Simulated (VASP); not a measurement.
# VASP on Mg3ScAlCo: levels and jobs varied, part 5 of 6

Aim: see what Mg3ScAlCo gives as the level of theory, the job and the settings change. The cell is invented: it takes the structure of a Materials Project entry for YAlCo4 (space group 187 there), with some of its atoms replaced by other elements, volume scaled by an estimate. It may not be a known or stable phase. Left out of this account: 1 further run (ase bfgs: it ended without a result to show).

VASP 6.6.1, plane waves and PAW; the level of theory is named at each step.

Still holding for the runs below: The cell holds one magnetic atom, so no antiferromagnetic order fits into it.

So far, pressure (GPa): step 2 (relaxation of the start cell, PBE) -0.0575; step 3 (reference run, PBE) -0.0738; step 4 (density of states (RPBE + D3, atoms displaced), RPBE with D3) 0.183; step 5 (full relaxation (RPBE + D3(BJ), through ASE), RPBE with D3(BJ)) 0.0213.

### 6. Optical spectrum (BLYP + D3)

This step: BLYP with D3, spin-polarised from a ferromagnetic start (one magnetic atom a cell); plane waves and PAW (Co, Sc_sv, Al, Mg); invented cell (VASP 6.6.1).

LOPTICS sums transitions from filled to empty bands. The mesh is finer than in the run before. NBANDS is raised for it. BLYP comes from molecular chemistry and underbinds dense solids.

INCAR

```
SYSTEM = Mg3ScAlCo
PREC = Accurate
ENCUT = 400
EDIFF = 1E-06
NELM = 100
ISMEAR = -1
SIGMA = 0.02
LREAL = .FALSE.
ALGO = Normal
GGA = B5
ALDAX = 1
AGGAX = 1
AGGAC = 1
ALDAC = 0
IVDW = 11
VDW_S6 = 1
VDW_S8 = 1.682
VDW_SR = 1.094
VDW_SR8 = 1
ISPIN = 2
MAGMOM = 2 0 0 0 0 0
LMAXMIX = 4
LORBIT = 11
LWAVE = .FALSE.
LCHARG = .FALSE.
KPAR = 2
LOPTICS = .TRUE.
NEDOS = 1500
CSHIFT = 0.1
NBANDS = 62
```

POSCAR

```
Mg3ScAlCo
1.0
    5.4119124085      0.0000000000      0.0000000000
   -2.7059562042      4.6868535305      0.0000000000
    0.0000000000      0.0000000000      4.5293290425
Co Sc Al Mg
1 1 1 3
Direct
    0.3333333300      0.6666666700      0.0000000000
    0.6666666700      0.3333333300      0.0000000000
    0.0000000000      0.0000000000      0.0000000000
    0.6582031009      0.8291015455      0.5000000000
    0.1708984545      0.8291015455      0.5000000000
    0.1708984545      0.3417968991      0.5000000000
```

KPOINTS

```
Automatic mesh
0
Gamma
9 9 9
0 0 0
```

Potentials, in the order of the species: Co, Sc_sv, Al and Mg (PBE family, release 54).

Launch:

```sh
> mpirun -np 2 vasp_std
```

The program printed:

```text
[banner, memory and clock lines left out]
running    2 mpi-ranks, on    1 nodes
 distrk:  each k-point on    1 cores,    2 groups
 distr:  one band on    1 cores,    1 groups

 POSCAR found type information on POSCAR CoScAlMg
 POSCAR found :  4 types and       6 ions
 [... a notice as in an earlier step ...]

 LDA part: xc-table for (Slater(with rela. corr.)+VWN5), standard interpolation
 POSCAR, INCAR and KPOINTS ok, starting setup
 FFT: planning ... GRIDC
 FFT: planning ... GRID_SOFT
 FFT: planning ... GRID
 WAVECAR not read
 entering main loop
       N       E                     dE             d eps       ncg     rms          rms(c)
DAV:   1     0.196664625044E+03    0.19666E+03   -0.79271E+03 14976   0.327E+02
DAV:   2    -0.536535824626E+01   -0.20203E+03   -0.18332E+03 15318   0.124E+02
DAV:   3    -0.183888518870E+02   -0.13023E+02   -0.12251E+02 17936   0.359E+01
DAV:   4    -0.187037178912E+02   -0.31487E+00   -0.31390E+00 19552   0.547E+00
DAV:   5    -0.187193604579E+02   -0.15643E-01   -0.15638E-01 21360   0.108E+00    0.997E+00
DAV:   6    -0.206914672339E+02   -0.19721E+01   -0.26900E+01 22134   0.240E+01    0.194E+01
DAV:   7    -0.167080427671E+02    0.39834E+01   -0.11879E+01 21246   0.194E+01    0.100E+01
DAV:   8    -0.165434508927E+02    0.16459E+00   -0.55328E+00 21404   0.824E+00    0.627E+00
DAV:   9    -0.162222703460E+02    0.32118E+00   -0.68086E-01 25448   0.326E+00    0.136E+00
DAV:  10    -0.162141850098E+02    0.80853E-02   -0.73872E-02 24914   0.109E+00    0.737E-01
DAV:  11    -0.162110227871E+02    0.31622E-02   -0.11586E-02 22966   0.449E-01    0.239E-01
DAV:  12    -0.162118534988E+02   -0.83071E-03   -0.25677E-03 23664   0.215E-01    0.174E-01
DAV:  13    -0.162120819586E+02   -0.22846E-03   -0.12023E-03 23368   0.154E-01    0.957E-02
DAV:  14    -0.162123127644E+02   -0.23081E-03   -0.80858E-04 23504   0.921E-02    0.102E-01
DAV:  15    -0.162124296832E+02   -0.11692E-03   -0.44952E-04 23918   0.680E-02    0.545E-02
DAV:  16    -0.162125328697E+02   -0.10319E-03   -0.69474E-04 23798   0.866E-02    0.490E-02
DAV:  17    -0.162125739077E+02   -0.41038E-04   -0.56887E-04 24296   0.759E-02    0.179E-02
DAV:  18    -0.162125827694E+02   -0.88617E-05   -0.26610E-05 23030   0.134E-02    0.149E-02
DAV:  19    -0.162125861032E+02   -0.33338E-05   -0.59545E-05 22336   0.261E-02    0.289E-03
DAV:  20    -0.162125867481E+02   -0.64495E-06   -0.13833E-06 13328   0.277E-03
   1 F= -.18931711E+02 E0= -.18928505E+02  d E =-.641157E-02  mag=     0.2370
 optical routines
 imaginary and real dielectric function
 recalculating local potential from charge density
 direction            1
 direction            2
 direction            3
```

Wall time 3.2 min (2 MPI ranks of Intel Xeon 6975P-C (Granite Rapids), shared host); peak memory 1.7 GiB; 6.1 min of CPU time.

OUTCAR, selected parts (step 6):

```text
   k-points           NKPTS =     60   k-points in BZ     NKDIM =     60   number of bands    NBANDS=     62

   NELECT =      29.0000    total number of electrons

 E-fermi :   4.7888

 spin component 1
 k-point     1 :       0.0000    0.0000    0.0000
  band No.  band energies     occupation
    ...
     11       3.7309      1.00000
     12       3.7309      1.00000
     13       3.9277      1.00000
     14       3.9277      1.00000
     15       4.2604      1.00000
     16       5.3684      0.00000
     17       5.3684      0.00000
     18       5.9667      0.00000
     19       5.9667      0.00000
     20       6.7373      0.00000
    ...

 k-point     2 :       0.1111   -0.0000    0.0000
  band No.  band energies     occupation
    ...
     11       3.7206      1.00000
     12       3.8299      1.00000
     13       3.8981      1.00000
     14       4.1356      1.00000
     15       4.3001      1.00000
     16       5.3781      0.00000
     17       5.4151      0.00000
     18       5.9702      0.00000
     19       6.0376      0.00000
     20       6.8960      0.00000
    ...

 Edisp (eV)   -2.71912

  Total      -2.24649    -2.24649    -2.60280    -0.00000     0.00000     0.00000
  in kB     -31.32920   -31.32920   -36.29821    -0.00000     0.00000     0.00000
  external pressure =      -32.99 kB  Pullay stress =        0.00 kB

 POSITION                                       TOTAL-FORCE (eV/Angst)
 -----------------------------------------------------------------------------------
     -0.00000      3.12457      0.00000        -0.000000     -0.000000      0.000000
      2.70596      1.56228      0.00000        -0.000000     -0.000000      0.000000
      0.00000      0.00000      0.00000        -0.000000     -0.000000      0.000000
      1.31863      3.88588      2.26466        -0.043957     -0.025379     -0.000000
     -1.31863      3.88588      2.26466         0.043957     -0.025379     -0.000000
      0.00000      1.60195      2.26466         0.000000      0.050757      0.000000
 -----------------------------------------------------------------------------------
    total drift:                               -0.000028      0.000016     -0.000000

  FREE ENERGIE OF THE ION-ELECTRON SYSTEM (eV)
  ---------------------------------------------------
  free  energy   TOTEN  =       -18.9317110411 eV

  energy  without entropy=      -18.9252994714  energy(sigma->0) =      -18.92850526

 plasma frequency squared (from intraband transitions) (eV^2)
  --------------------------------------------------------------------------------------
         NaN         NaN         NaN
         NaN         NaN         NaN
         NaN         NaN         NaN

 magnetization (x)
# of ion       s       p       d       tot
------------------------------------------
    1        0.001  -0.000   0.236   0.237
    2       -0.002  -0.000  -0.008  -0.010
    3        0.000  -0.001   0.000  -0.000
    4       -0.000   0.001  -0.000   0.000
    5       -0.000   0.001  -0.000   0.000
    6       -0.000   0.001  -0.000   0.000
--------------------------------------------------
tot         -0.001   0.001   0.228   0.228

[... 6 parts as in an earlier step ...]

[... 15 further parts left out ...]
```

At this level the cell is under a tension of 3.3 GPa, so at these settings it is away from equilibrium. These are independent-particle spectra without excitons or local fields, and fine structure depends on the mesh and on CSHIFT. The intraband (Drude) part is not in this spectrum.

This step gave:

- SCF cycles: 20
- bands: 62
- irreducible k-points: 60
- free energy (TOTEN): -18.93 eV
- energy at zero smearing: -18.93 eV
- Fermi energy: 4.789 eV
- pressure: -3.299 GPa
- moment of the cell, from the last line of the log: 0.237 μB

Spin moment in the PAW sphere by atom:

| atom | spin moment in the PAW sphere (μB) |
| --- | --- |
| Co1 | 0.237 |
| Sc2 | -0.010 |
| Al3 | 0.000 |
| Mg4 | 0.000 |
| Mg5 | 0.000 |
| Mg6 | 0.000 |

The imaginary dielectric function has structure finer than the step of the table below, so its rows give means over 1 eV, whole bins alone (the curve runs from 0 to 25.0 eV). Peaks (eV: height): xx 0.4: 88.6; zz 0.4: 83.8.

Table of imaginary dielectric function by photon energy; means over each step:

| photon energy (eV) | xx | zz |
| --- | --- | --- |
| 1 | 46.0 | 43.8 |
| 2 | 24.0 | 25.3 |
| 3 | 13.2 | 12.1 |
| 4 | 9.16 | 7.76 |
| 5 | 4.53 | 5.13 |
| 6 | 2.23 | 2.06 |
| 7 | 1.49 | 1.43 |
| 8 | 0.900 | 0.900 |
| 9 | 0.627 | 0.643 |
| 10 | 0.435 | 0.489 |
| 11 | 0.316 | 0.344 |
| 12 | 0.256 | 0.311 |
| 13 | 0.232 | 0.243 |
| 14 | 0.228 | 0.244 |
| 15 | 0.178 | 0.216 |
| 16 | 0.143 | 0.183 |
| 17 | 0.131 | 0.159 |
| 18 | 0.112 | 0.122 |
| 19 | 0.0910 | 0.119 |
| 20 | 0.0781 | 0.104 |
| 21 | 0.0932 | 0.123 |
| 22 | 0.0965 | 0.127 |
| 23 | 0.0971 | 0.109 |
| 24 | 0.0937 | 0.0952 |

The real dielectric function by photon energy:

| photon energy (eV) | xx | zz |
| --- | --- | --- |
| 0 | 134 | 98.4 |
| 1 | 18.1 | 9.84 |
| 2 | -5.04 | -10.4 |
| 3 | -5.88 | -7.46 |
| 4 | -4.93 | -4.76 |
| 5 | -5.42 | -5.85 |
| 6 | -3.63 | -3.46 |
| 7 | -2.32 | -2.25 |
| 8 | -1.67 | -1.41 |
| 9 | -1.09 | -0.936 |
| 10 | -0.682 | -0.574 |
| 11 | -0.355 | -0.286 |
| 12 | -0.114 | -0.0351 |
| 13 | 0.0887 | 0.114 |
| 14 | 0.182 | 0.253 |
| 15 | 0.288 | 0.312 |
| 16 | 0.389 | 0.422 |
| 17 | 0.469 | 0.476 |
| 18 | 0.523 | 0.550 |
| 19 | 0.582 | 0.599 |
| 20 | 0.651 | 0.676 |
| 21 | 0.711 | 0.709 |
| 22 | 0.730 | 0.738 |
| 23 | 0.755 | 0.746 |
| 24 | 0.769 | 0.773 |

Force by atom:

| atom | x (eV/Å) | y (eV/Å) | z (eV/Å) | size |
| --- | --- | --- | --- | --- |
| Co1 | 0.0000 | 0.0000 | 0.0000 | 0.0000 |
| Sc2 | 0.0000 | 0.0000 | 0.0000 | 0.0000 |
| Al3 | 0.0000 | 0.0000 | 0.0000 | 0.0000 |
| Mg4 | -0.0440 | -0.0254 | 0.0000 | 0.0508 |
| Mg5 | 0.0440 | -0.0254 | 0.0000 | 0.0508 |
| Mg6 | 0.0000 | 0.0508 | 0.0000 | 0.0508 |

(Continued in part 6 of 6.)

[Lines on the potential files, build, host, timing and source positions are cut from VASP's logs without a mark.]

[Logs are printed without paths, hosts, clocks, repeated set-up lines and the standing remarks that a program may print on its own settings, such as how far it seeks lower states.]

[Hosts, paths, dates, database ids (printed as entryN), source tags and the programs' standing remarks are cut or masked in the printed files.]

[A measured line is paired with the nearest computed mode of its activity, which favours agreement.]

[In band tables of VASP the shares of atoms and orbitals are scaled to a sum of 1 inside the atoms' spheres.]
